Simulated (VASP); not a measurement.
# AsRu (Pnma) in VASP: settings compared

Aim: see how the results for AsRu move with the level of theory and the settings. Levels: PBEsol, LDA. Tasks: electric field gradients.

All numbers are computed with VASP 6.6.1; they aren't measurements. Logs are shortened: lines on timing, memory, paths and dates and some standing lists are left out, and cuts for length are marked.

## Step 1: The cell of the first run

The structure is orthorhombic, space group Pnma (No. 62). The conventional cell has a = 5.732 Å, b = 3.343 Å, c = 6.369 Å, α = 90.00°, β = 90.00°, γ = 90.00°. As (site symmetry m) has 6 Ru at 2.44 to 2.60 Å and 2 As at 2.94 Å within 3.2 Å. Within 3.2 Å of Ru (site symmetry m) lie 6 As at 2.44 to 2.60 Å and 4 Ru at 2.92 to 3.10 Å.

## Step 2: Electric field gradients, PBEsol

File INCAR:

```
PREC = Accurate ; ENCUT = 400
EDIFF = 1E-8 ; ISMEAR = -1
SIGMA = 0.05 ; LREAL = F
LASPH = T ; NELM = 120
ALGO = Normal ; ISIF = 2
LWAVE = F ; LCHARG = F
GGA = PS ; LEFG = T
NBANDS = 48 ; GGA_COMPAT = F
```

File KPOINTS:

```
regular mesh
0
Gamma
  6 10 5
```

File POSCAR:

```
AsRu
1.0
    5.7315034000      0.0000000000      0.0000000000
    0.0000000000      3.3427781800      0.0000000000
    0.0000000000      0.0000000000      6.3686909200
As Ru
4 4
Direct
    0.6962201500      0.2500000000      0.0699048100
    0.3037798500      0.7500000000      0.9300951900
    0.1962201500      0.2500000000      0.4300951900
    0.8037798500      0.7500000000      0.5699048100
    0.4945708900      0.2500000000      0.7044635600
    0.5054291100      0.7500000000      0.2955364400
    0.9945708900      0.2500000000      0.7955364400
    0.0054291100      0.7500000000      0.2044635600
```

Potentials or basis: VASP PAW PBE potentials, release 64 (As, Ru_pv).

On the command line:

```console
$ cat potpaw_PBE.64/As/POTCAR potpaw_PBE.64/Ru_pv/POTCAR > POTCAR
$ mpirun -np 1 vasp_std > vasp.out
```

OUTCAR:

```text
PREC = Accurate
   ENCUT = 400
   EDIFF = 1E-8
   ISMEAR = -1
   LREAL = F
   LASPH = T
   NELM = 120
   ISIF = 2
   GGA = PS

 ion  position               nearest neighbor table
   1  0.696  0.250  0.070-   7 2.44   6 2.46   6 2.46   8 2.58   8 2.58   5 2.60
   2  0.304  0.750  0.930-   8 2.44   5 2.46   5 2.46   7 2.58   7 2.58   6 2.60
   3  0.196  0.250  0.430-   5 2.44   8 2.46   8 2.46   6 2.58   6 2.58   7 2.60
   4  0.804  0.750  0.570-   6 2.44   7 2.46   7 2.46   5 2.58   5 2.58   8 2.60
   5  0.495  0.250  0.704-   3 2.44   2 2.46   2 2.46   4 2.58   4 2.58   1 2.60   7 2.92   7 2.92
                             6 3.10   6 3.10
   6  0.505  0.750  0.296-   4 2.44   1 2.46   1 2.46   3 2.58   3 2.58   2 2.60   8 2.92   8 2.92
                             5 3.10   5 3.10
   7  0.995  0.250  0.796-   1 2.44   4 2.46   4 2.46   2 2.58   2 2.58   3 2.60   5 2.92   5 2.92
                             8 3.10   8 3.10
   8  0.005  0.750  0.204-   2 2.44   3 2.46   3 2.46   1 2.58   1 2.58   4 2.60   6 2.92   6 2.92
                             7 3.10   7 3.10

  LATTYP: Found a simple orthorhombic cell.
 ALAT       =     3.3427781800
 B/A-ratio  =     1.7145928002
 C/A-ratio  =     1.9052089541

  Lattice vectors:

 A1 = (   0.0000000000,  -3.3427781800,   0.0000000000)
 A2 = (   5.7315034000,   0.0000000000,   0.0000000000)
 A3 = (   0.0000000000,   0.0000000000,   6.3686909200)

Analysis of symmetry for initial positions (statically):
=====================================================================
 Subroutine PRICEL returns:
 Original cell was already a primitive cell.

 Routine SETGRP: Setting up the symmetry group for a
 simple orthorhombic supercell.

 Subroutine GETGRP returns: Found  8 space group operations
 (whereof  2 operations were pure point group operations)
 out of a pool of  8 trial point group operations.

The static configuration has the point symmetry S_2 .
 The point group associated with its full space group is D_2h.

Analysis of symmetry for dynamics (positions and initial velocities):
=====================================================================
 Subroutine PRICEL returns:
 Original cell was already a primitive cell.

 Routine SETGRP: Setting up the symmetry group for a
 simple orthorhombic supercell.

 Subroutine GETGRP returns: Found  8 space group operations
 (whereof  2 operations were pure point group operations)
 out of a pool of  8 trial point group operations.

The dynamic configuration has the point symmetry S_2 .
 The point group associated with its full space group is D_2h.

 Subroutine INISYM returns: Found  8 space group operations
 (whereof  2 operations are pure point group operations),
 and found     1 'primitive' translations

----------------------------------------------------------------------------------------

                                     Primitive cell

  volume of cell :     122.0187

  direct lattice vectors                    reciprocal lattice vectors
     5.731503400  0.000000000  0.000000000     0.174474292  0.000000000  0.000000000
     0.000000000  3.342778180  0.000000000     0.000000000  0.299152366  0.000000000
     0.000000000  0.000000000  6.368690920     0.000000000  0.000000000  0.157018140

  length of vectors
     5.731503400  3.342778180  6.368690920     0.174474292  0.299152366  0.157018140

  position of ions in fractional coordinates (direct lattice)
     0.696220150  0.250000000  0.069904810
     0.303779850  0.750000000  0.930095190
     0.196220150  0.250000000  0.430095190
     0.803779850  0.750000000  0.569904810
     0.494570890  0.250000000  0.704463560
     0.505429110  0.750000000  0.295536440
     0.994570890  0.250000000  0.795536440
     0.005429110  0.750000000  0.204463560

  ion indices of the primitive-cell ions
   primitive index   ion index
                 1           1
                 2           2
                 3           3
                 4           4
                 5           5
                 6           6
                 7           7
                 8           8

----------------------------------------------------------------------------------------

[... 74 lines left out ...]
   NFREE  =      0    steps in history (QN), initial steepest desc. (CG)
   ISIF   =      2    stress and relaxation
   ISYM   =      2    0-nonsym 1-usesym 2-fastsym
   POTIM  = 0.5000    time-step for ionic-motion
   TEBEG  =    0.0;   TEEND  =   0.0 temperature during run
   PSTRESS=    0.0 pullay stress
   NELECT =      76.0000    total number of electrons
   NUPDOWN=      -1.0000    fix difference up-down
   EMIN   =  10.00;   EMAX   =-10.00  energy-range for DOS
   EFERMI =   0.00;   METHOD = LEGACY
   ISMEAR =    -1;   SIGMA  =   0.05  broadening in eV -4-tet -1-fermi 0-gaus
   EFERMI_NEDOS =   21; number of points for ismear=-14 and -15
   IALGO  =     38    algorithm
   IMIX   =      4    mixing-type and parameters
     AMIX     =   0.40;   BMIX     =  1.00
     AMIX_MAG =   1.60;   BMIX_MAG =  1.00
  volume/ion in A,a.u.               =      15.25       102.93
  Fermi-wavevector in a.u.,A,eV,Ry     =   1.398097  2.642020 26.594966  1.954675
  Thomas-Fermi vector in A             =   2.521288
   LORBIT       =      0    0 simple, 1 ext, 2 COOP (PROOUT), +10 PAW based schemes
   GGA     = PS    functional components
   LHFCALC =     F    Hartree Fock is set to
   AEXX    =    0.0000 exact exchange contribution
   IVDW    =     0    specifies the selected vdW correction
   LEPSILON=     F    determine dielectric tensor
   LRPA    =     F    only Hartree local field effects (RPA)
 non-spin polarized calculation
  energy-cutoff  :      400.00
  volume of cell :      122.02
 maximum number of plane-waves:      2246
 NGX is ok and might be reduce to    40
   NGX = 19   NGY = 11   NGZ = 21

 number of electron      75.9999963 magnetization

 Free energy of the ion-electron system (eV)
  ---------------------------------------------------
  ext. energy  EPLUGINS =         0.00000000
  ---------------------------------------------------
  free energy    TOTEN  =       -63.28678293 eV

  energy without entropy =      -63.23532518  energy(sigma->0) =      -63.26105405

 E-fermi :   9.7243     XC(G=0): -12.5659

 val. band max:        9.7175106131   @ k =   0.1667   0.3000   0.2000
 cond. band min:       9.7307621288   @ k =   0.5000   0.5000   0.0000
 fundamental gap:      0.0132515157
 Fermi energy:         9.7243077587

 k-point     1 :       0.0000    0.0000    0.0000
  band No.  band energies     occupation
      1     -32.9682      2.00000
      2     -32.9506      2.00000
      3     -32.7697      2.00000
      4     -32.7652      2.00000
      5     -32.7263      2.00000
      6     -32.7213      2.00000
[... 1213 lines left out ...]
     47      14.2844      0.00000
     48      14.2844      0.00000

 [... further k-points ...]
[... 5 lines left out ...]
  --------------------------------------------------------------------------------------
  -------------------------------------------------------------------------------------
  Total       -3.6310230     -3.1394036     -2.6544464      0.0000000      0.0000000      0.0000000
  in kB      -47.6774809    -41.2222266    -34.8544514      0.0000000      0.0000000      0.0000000
  external PRESSURE =     -41.2513863 kB  Pullay stress =       0.0000000 kB

 VOLUME and BASIS-vectors are now :
 -----------------------------------------------------------------------------
  energy-cutoff  :      400.00
  volume of cell :      122.02
      direct lattice vectors                 reciprocal lattice vectors
     5.731503400  0.000000000  0.000000000     0.174474292  0.000000000  0.000000000
     0.000000000  3.342778180  0.000000000     0.000000000  0.299152366  0.000000000
     0.000000000  0.000000000  6.368690920     0.000000000  0.000000000  0.157018140

 POSITION                                       TOTAL-FORCE (eV/Angst)
 -----------------------------------------------------------------------------------
      3.99039      0.83569      0.44520         0.041680     -0.000000     -0.019774
      1.74112      2.50708      5.92349        -0.041680     -0.000000      0.019774
      1.12464      0.83569      2.73914         0.041680     -0.000000      0.019774
      4.60687      2.50708      3.62955        -0.041680     -0.000000     -0.019774
      2.83463      0.83569      4.48651         0.102639     -0.000000     -0.101326
      2.89687      2.50708      1.88218        -0.102639      0.000000      0.101326
      5.70039      0.83569      5.06653         0.102639     -0.000000      0.101326
      0.03112      2.50708      1.30217        -0.102639     -0.000000     -0.101326
 -----------------------------------------------------------------------------------
    total drift:                               -0.000000     -0.000000     -0.000000

  FREE ENERGIE OF THE ION-ELECTRON SYSTEM (eV)
  ---------------------------------------------------
  free  energy   TOTEN  =       -63.2867829289 eV

  energy  without entropy=      -63.2353251755  energy(sigma->0) =      -63.26105405

 Electric field gradients (V/A^2)
---------------------------------------------------------------------
 ion       V_xx      V_yy      V_zz      V_xy      V_xz      V_yz
---------------------------------------------------------------------
   1      24.876    27.095   -51.971     0.000    82.099     0.000
   2      24.876    27.095   -51.971     0.000    82.099     0.000
   3      24.876    27.095   -51.971     0.000   -82.099     0.000
   4      24.876    27.095   -51.971    -0.000   -82.099    -0.000
   5      -8.285    64.455   -56.170    -0.000    -3.140    -0.000
   6      -8.285    64.455   -56.170    -0.000    -3.140     0.000
   7      -8.285    64.455   -56.170     0.000     3.140    -0.000
   8      -8.285    64.455   -56.170     0.000     3.140     0.000
---------------------------------------------------------------------

 Electric field gradients after diagonalization (V/A^2)
 (convention: |V_zz| > |V_xx| > |V_yy|)
----------------------------------------------------------------------
 ion       V_xx      V_yy      V_zz     asymmetry (V_yy - V_xx)/ V_zz
----------------------------------------------------------------------
   1      77.098    27.095  -104.194       0.480
   2      77.098    27.095  -104.194       0.480
   3      77.098    27.095  -104.194       0.480
   4      77.098    27.095  -104.194       0.480
   5     -56.375    -8.080    64.455       0.749
   6     -56.375    -8.080    64.455       0.749
   7     -56.375    -8.080    64.455       0.749
   8     -56.375    -8.080    64.455       0.749
----------------------------------------------------------------------

           NMR quadrupolar parameters

 Cq : quadrupolar parameter    Cq=e*Q*V_zz/h
 eta: asymmetry parameters     (V_yy - V_xx)/ V_zz
 Q  : nuclear electric quadrupole moment in mb (millibarn)
----------------------------------------------------------------------
 ion       Cq(MHz)       eta       Q (mb)
----------------------------------------------------------------------
   1      -0.252       0.480       1.000
   2      -0.252       0.480       1.000
   3      -0.252       0.480       1.000
   4      -0.252       0.480       1.000
   5       0.156       0.749       1.000
   6       0.156       0.749       1.000
   7       0.156       0.749       1.000
   8       0.156       0.749       1.000
----------------------------------------------------------------------
```

Run time: 5.3 min. Hardware: 1 thread of Intel Xeon 8259CL, shared host; peak memory 0.34 GiB.

Results:

```
Free energy                             : -63.2868 eV
Pressure                                : -4.1 GPa
Largest force                           : 0.144 eV/Å
Band gap on the k mesh                  : zero (bands 38 and 39 overlap by 0.38 eV)
Largest electric field gradient by atom : As -104.2; Ru +64.5 V/Å²
```

Forces on the atoms (eV/Å):
```
As   0.042  0.000 -0.020
As  -0.042  0.000  0.020
As   0.042  0.000  0.020
As  -0.042  0.000 -0.020
Ru   0.103  0.000 -0.101
Ru  -0.103  0.000  0.101
Ru   0.103  0.000  0.101
Ru  -0.103  0.000 -0.101
```

Electric field gradients, principal values (V/Å²):
| atom | least | middle | greatest (by size) |
| --- | --- | --- | --- |
| 1 As | 27.095 | 77.098 | -104.194 |
| 2 As | 27.095 | 77.098 | -104.194 |
| 3 As | 27.095 | 77.098 | -104.194 |
| 4 As | 27.095 | 77.098 | -104.194 |
| 5 Ru | -8.080 | -56.375 | 64.455 |
| 6 Ru | -8.080 | -56.375 | 64.455 |
| 7 Ru | -8.080 | -56.375 | 64.455 |
| 8 Ru | -8.080 | -56.375 | 64.455 |

Caveat: the cell stands under tension; without QUAD_EFG the Cq values of the log hold for a quadrupole moment of 1 mb, not for the nuclei; the PAW data sets were made with another functional, which shifts forces and pressure a little.

(Part 1 of 2 ends here.)
